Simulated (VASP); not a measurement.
# TiHg (P4/mmm) in VASP: single point with PBEsol

Aim: the single point of TiHg with PBEsol.

All numbers are computed with VASP 6.6.1; they aren't measurements. Logs are shortened: lines on timing, memory, paths and dates and some standing lists are left out, and cuts for length are marked.

## (1) The cell of the first run

The structure is tetragonal, space group P4/mmm (No. 123). The conventional cell has a = 3.009 Å, b = 3.009 Å, c = 4.041 Å, α = 90.00°, β = 90.00°, γ = 90.00°. Within 4.3 Å of Ti (site symmetry 4/mmm) lie 8 Hg at 2.93 Å and 10 Ti at 3.01 to 4.26 Å. Hg (site symmetry 4/mmm) has 8 Ti at 2.93 Å and 10 Hg at 3.01 to 4.26 Å within 4.3 Å.

## (2) Single point, PBEsol

INCAR reads:

```
SYSTEM = TiHg
ALGO     = Normal         ! electronic algorithm
EDIFF    = 1E-6           ! SCF threshold, eV
ENCUT    = 500            ! plane-wave cutoff, eV
GGA      = PS             ! functional
GGA_COMPAT= .FALSE.      
ISIF     = 2              ! what is computed and relaxed
ISMEAR   = 0              ! smearing method
LASPH    = .TRUE.         ! aspherical terms in the spheres
LCHARG   = .FALSE.        ! write CHGCAR
LREAL    = .FALSE.        ! projectors in reciprocal space
LWAVE    = .FALSE.        ! write WAVECAR
NBANDS   = 19             ! bands
NELM     = 120            ! most SCF steps
PREC     = Accurate       ! precision mode
SIGMA    = 0.05           ! smearing width, eV
```

KPOINTS reads:

```
k-points
0
G
  7 7 5
  0 0 0
```

POSCAR reads:

```
TiHg
1.0
    3.0090000000      0.0000000000      0.0000000000
    0.0000000000      3.0090000000      0.0000000000
    0.0000000000      0.0000000000      4.0410000000
Ti Hg
1 1
Direct
    0.5000000000      0.5000000000      0.5000000000
    0.0000000000      0.0000000000      0.0000000000
```

Potentials or basis: VASP PAW PBE potentials, release 64 (Ti_sv, Hg).

Started as:

```sh
> cat potpaw_PBE.64/Ti_sv/POTCAR potpaw_PBE.64/Hg/POTCAR > POTCAR
> mpirun -np 1 vasp_std > vasp.out
```

OUTCAR:

```text
SYSTEM = TiHg
   EDIFF = 1E-6
   ENCUT = 500
   GGA = PS
   ISIF = 2
   ISMEAR = 0
   LASPH = .TRUE.
   LREAL = .FALSE.
   NELM = 120
   PREC = Accurate

 ion  position               nearest neighbor table
   1  0.500  0.500  0.500-   2 2.93   2 2.93   2 2.93   2 2.93   2 2.93   2 2.93   2 2.93   2 2.93

   2  0.000  0.000  0.000-   1 2.93   1 2.93   1 2.93   1 2.93   1 2.93   1 2.93   1 2.93   1 2.93

  LATTYP: Found a simple tetragonal cell.
 ALAT       =     3.0090000000
 C/A-ratio  =     1.3429710867

  Lattice vectors:

 A1 = (   3.0090000000,   0.0000000000,   0.0000000000)
 A2 = (   0.0000000000,   3.0090000000,   0.0000000000)
 A3 = (   0.0000000000,   0.0000000000,   4.0410000000)

Analysis of symmetry for initial positions (statically):
=====================================================================
 Subroutine PRICEL returns:
 Original cell was already a primitive cell.

 Routine SETGRP: Setting up the symmetry group for a
 simple tetragonal supercell.

 Subroutine GETGRP returns: Found 16 space group operations
 (whereof 16 operations were pure point group operations)
 out of a pool of 16 trial point group operations.

The static configuration has the point symmetry D_4h.

Analysis of symmetry for dynamics (positions and initial velocities):
=====================================================================
 Subroutine PRICEL returns:
 Original cell was already a primitive cell.

 Routine SETGRP: Setting up the symmetry group for a
 simple tetragonal supercell.

 Subroutine GETGRP returns: Found 16 space group operations
 (whereof 16 operations were pure point group operations)
 out of a pool of 16 trial point group operations.

The dynamic configuration has the point symmetry D_4h.

 Subroutine INISYM returns: Found 16 space group operations
 (whereof 16 operations are pure point group operations),
 and found     1 'primitive' translations

----------------------------------------------------------------------------------------

                                     Primitive cell

  volume of cell :      36.5875

  direct lattice vectors                    reciprocal lattice vectors
     3.009000000  0.000000000  0.000000000     0.332336324  0.000000000  0.000000000
     0.000000000  3.009000000  0.000000000     0.000000000  0.332336324  0.000000000
     0.000000000  0.000000000  4.041000000     0.000000000  0.000000000  0.247463499

  length of vectors
     3.009000000  3.009000000  4.041000000     0.332336324  0.332336324  0.247463499

  position of ions in fractional coordinates (direct lattice)
     0.500000000  0.500000000  0.500000000
     0.000000000  0.000000000  0.000000000

  ion indices of the primitive-cell ions
   primitive index   ion index
                 1           1
                 2           2

----------------------------------------------------------------------------------------

 KPOINTS: k-points

Automatic generation of k-mesh.
 Grid dimensions read from file:
 generate k-points for:    7    7    5

 Generating k-lattice:

  Cartesian coordinates                     Fractional coordinates (reciprocal lattice)
     0.047476618  0.000000000  0.000000000     0.142857143  0.000000000  0.000000000
     0.000000000  0.047476618  0.000000000     0.000000000  0.142857143  0.000000000
     0.000000000  0.000000000  0.049492700     0.000000000  0.000000000  0.200000000

  Length of vectors
     0.047476618  0.047476618  0.049492700

  Shift w.r.t. Gamma in fractional coordinates (k-lattice)
     0.000000000  0.000000000  0.000000000

 Subroutine IBZKPT returns following result:
 ===========================================

 Found     30 irreducible k-points:

 Following reciprocal coordinates:
            Coordinates               Weight
  0.000000  0.000000  0.000000      1.000000
  0.142857  0.000000  0.000000      4.000000
  0.285714  0.000000  0.000000      4.000000
  0.428571  0.000000  0.000000      4.000000
  0.142857  0.142857  0.000000      4.000000
  0.285714  0.142857  0.000000      8.000000
[... 16 lines left out ...]
  0.285714  0.000000  0.400000      8.000000
  0.428571  0.000000  0.400000      8.000000
 [... further k-points ...]
   k-points           NKPTS =     30   k-points in BZ     NKDIM =     30   number of bands    NBANDS=     19
   number of dos      NEDOS =    301   number of ions     NIONS =      2
   total plane-waves  NPLWV =  17280
   dimension x,y,z NGX =    24 NGY =   24 NGZ =   30
   dimension x,y,z NGXF=    48 NGYF=   48 NGZF=   60
   ions per type =               1   1
   NGX,Y,Z   is equivalent  to a cutoff of  13.26, 13.26, 12.34 a.u.
   NGXF,Y,Z  is equivalent  to a cutoff of  26.52, 26.52, 24.68 a.u.
 SYSTEM =  TiHg
   PREC   = accura    normal or accurate (medium, high low for compatibility)
   ISTART =      0    job   : 0-new  1-cont  2-samecut
   ICHARG =      2    charge: 1-file 2-atom 10-const
   ISPIN  =      1    spin polarized calculation?
   LNONCOLLINEAR =      F non collinear calculations
   LSORBIT =      F    spin-orbit coupling
   LASPH  =      T    aspherical Exc in radial PAW
   ENCUT  =  500.0 eV  36.75 Ry    6.06 a.u.   5.49  5.49  7.37*2*pi/ulx,y,z
   NELM   =    120;   NELMIN=  2; NELMDL= -5     # of ELM steps
   EDIFF  = 0.1E-05   stopping-criterion for ELM
   LREAL  =      F    real-space projection
   EDIFFG = 0.1E-04   stopping-criterion for IOM
   NSW    =      0    number of steps for IOM
   IBRION =     -1    ionic relax: 0-MD 1-quasi-New 2-CG
   NFREE  =      0    steps in history (QN), initial steepest desc. (CG)
   ISIF   =      2    stress and relaxation
   ISYM   =      2    0-nonsym 1-usesym 2-fastsym
   POTIM  = 0.5000    time-step for ionic-motion
   TEBEG  =    0.0;   TEEND  =   0.0 temperature during run
   PSTRESS=    0.0 pullay stress
   NELECT =      24.0000    total number of electrons
   NUPDOWN=      -1.0000    fix difference up-down
   EMIN   =  10.00;   EMAX   =-10.00  energy-range for DOS
   EFERMI =   0.00;   METHOD = LEGACY
   ISMEAR =     0;   SIGMA  =   0.05  broadening in eV -4-tet -1-fermi 0-gaus
   EFERMI_NEDOS =   21; number of points for ismear=-14 and -15
   IALGO  =     38    algorithm
   IMIX   =      4    mixing-type and parameters
     AMIX     =   0.40;   BMIX     =  1.00
     AMIX_MAG =   1.60;   BMIX_MAG =  1.00
  volume/ion in A,a.u.               =      18.29       123.45
  Fermi-wavevector in a.u.,A,eV,Ry     =   1.422441  2.688023 27.529178  2.023338
  Thomas-Fermi vector in A             =   2.543144
   LORBIT       =      0    0 simple, 1 ext, 2 COOP (PROOUT), +10 PAW based schemes
   GGA     = PS    functional components
   LHFCALC =     F    Hartree Fock is set to
   AEXX    =    0.0000 exact exchange contribution
   IVDW    =     0    specifies the selected vdW correction
   LEPSILON=     F    determine dielectric tensor
   LRPA    =     F    only Hartree local field effects (RPA)
 non-spin polarized calculation
 Gauss-broadening in eV      SIGMA  =   0.05
  energy-cutoff  :      500.00
  volume of cell :       36.59
 maximum number of plane-waves:       959
 NGX is ok and might be reduce to    24
   NGX = 11   NGY = 11   NGZ = 15

 number of electron      24.0000000 magnetization

 Free energy of the ion-electron system (eV)
  ---------------------------------------------------
  ext. energy  EPLUGINS =         0.00000000
  ---------------------------------------------------
  free energy    TOTEN  =        -9.15383982 eV

  energy without entropy =       -9.15184811  energy(sigma->0) =       -9.15284396

 E-fermi :   6.3295     XC(G=0): -11.9454

 val. band max:        6.3168944347   @ k =   0.2857   0.1429   0.0000
 cond. band min:       6.4033021139   @ k =   0.2857   0.2857   0.0000
 fundamental gap:      0.0864076792
 Fermi energy:         6.3294993972

 k-point     1 :       0.0000    0.0000    0.0000
  band No.  band energies     occupation
      1     -50.5416      2.00000
      2     -27.0562      2.00000
      3     -26.6809      2.00000
      4     -26.6809      2.00000
      5      -3.1468      2.00000
      6      -2.2858      2.00000
[... 11 lines left out ...]
     18      14.9278      0.00000
     19      14.9278      0.00000

 k-point     2 :       0.1429    0.0000    0.0000
  band No.  band energies     occupation
      1     -50.5364      2.00000
      2     -27.0513      2.00000
      3     -26.7318      2.00000
      4     -26.6767      2.00000
      5      -2.7632      2.00000
      6      -2.0672      2.00000
[... 11 lines left out ...]
     18      14.2261      0.00000
     19      15.7084      0.00000

 k-point     3 :       0.2857    0.0000    0.0000
  band No.  band energies     occupation
      1     -50.5246      2.00000
      2     -27.0404      2.00000
      3     -26.8449      2.00000
      4     -26.6672      2.00000
      5      -2.2572      2.00000
      6      -1.3814      2.00000
[... 11 lines left out ...]
     18      14.0241      0.00000
     19      17.6795      0.00000

 k-point     4 :       0.4286    0.0000    0.0000
  band No.  band energies     occupation
      1     -50.5152      2.00000
      2     -27.0316      2.00000
      3     -26.9343      2.00000
      4     -26.6597      2.00000
      5      -2.0524      2.00000
      6      -1.5445      2.00000
[... 11 lines left out ...]
     18      14.2491      0.00000
     19      17.0937      0.00000

 k-point     5 :       0.1429    0.1429    0.0000
  band No.  band energies     occupation
      1     -50.5312      2.00000
      2     -27.0463      2.00000
      3     -26.7296      2.00000
      4     -26.7245      2.00000
      5      -2.3219      2.00000
      6      -1.9200      2.00000
[... 11 lines left out ...]
     18      13.4405      0.00000
     19      14.7717      0.00000
[... 334 lines left out ...]
      2     -27.0733      2.00000
      3     -26.6813      2.00000
      4     -26.6813      2.00000
      5      -2.5276      2.00000
      6      -2.2191      2.00000
[... 11 lines left out ...]
     18      17.7915      0.00000
     19      19.9298      0.00000

 k-point    22 :       0.1429    0.0000    0.4000
  band No.  band energies     occupation
      1     -50.5357      2.00000
      2     -27.0667      2.00000
      3     -26.7312      2.00000
      4     -26.6768      2.00000
      5      -2.3298      2.00000
      6      -1.9163      2.00000
[... 11 lines left out ...]
     18      18.0559      0.00000
     19      18.2121      0.00000

 k-point    23 :       0.2857    0.0000    0.4000
  band No.  band energies     occupation
      1     -50.5242      2.00000
      2     -27.0519      2.00000
      3     -26.8420      2.00000
      4     -26.6668      2.00000
      5      -2.2019      2.00000
      6      -1.5903      2.00000
[... 11 lines left out ...]
     18      14.9393      0.00000
     19      19.2978      0.00000

 k-point    24 :       0.4286    0.0000    0.4000
  band No.  band energies     occupation
      1     -50.5149      2.00000
      2     -27.0399      2.00000
      3     -26.9297      2.00000
      4     -26.6587      2.00000
      5      -2.1252      2.00000
      6      -1.9304      2.00000
[... 11 lines left out ...]
     18      12.7415      0.00000
     19      19.8228      0.00000

 [... further k-points ...]

------------------------ aborting loop because EDIFF is reached ----------------------------------------

  FORCE on cell =-STRESS in cart. coord.  units (eV):
  Direction    XX          YY          ZZ          XY          YZ          ZX
  --------------------------------------------------------------------------------------
  -------------------------------------------------------------------------------------
  Total       -0.5569249     -0.5569249     -0.5369558      0.0000000      0.0000000      0.0000000
  in kB      -24.3878758    -24.3878758    -23.5134230      0.0000000      0.0000000      0.0000000
  external PRESSURE =     -24.0963915 kB  Pullay stress =       0.0000000 kB

 VOLUME and BASIS-vectors are now :
 -----------------------------------------------------------------------------
  energy-cutoff  :      500.00
  volume of cell :       36.59
      direct lattice vectors                 reciprocal lattice vectors
     3.009000000  0.000000000  0.000000000     0.332336324  0.000000000  0.000000000
     0.000000000  3.009000000  0.000000000     0.000000000  0.332336324  0.000000000
     0.000000000  0.000000000  4.041000000     0.000000000  0.000000000  0.247463499

 POSITION                                       TOTAL-FORCE (eV/Angst)
 -----------------------------------------------------------------------------------
      1.50450      1.50450      2.02050         0.000000      0.000000      0.000000
      0.00000      0.00000      0.00000         0.000000      0.000000      0.000000
 -----------------------------------------------------------------------------------
    total drift:                                0.000000      0.000000     -0.000000

  FREE ENERGIE OF THE ION-ELECTRON SYSTEM (eV)
  ---------------------------------------------------
  free  energy   TOTEN  =        -9.1538398195 eV

  energy  without entropy=       -9.1518481065  energy(sigma->0) =       -9.15284396
```

It took 8.6 s on 1 thread of Intel Xeon 6975P-C (Granite Rapids), shared host; peak memory 0.16 GiB.

Results:

```yaml
Free_energy: -9.1538 eV
Pressure: -2.4 GPa
Band_gap_on_the_k_mesh: zero (bands 12 and 13 overlap by 0.81 eV)
```

Caveat: the PAW data sets were made with another functional, which shifts forces and pressure a little; spin-orbit coupling is left out, which moves the levels of the heavy elements.
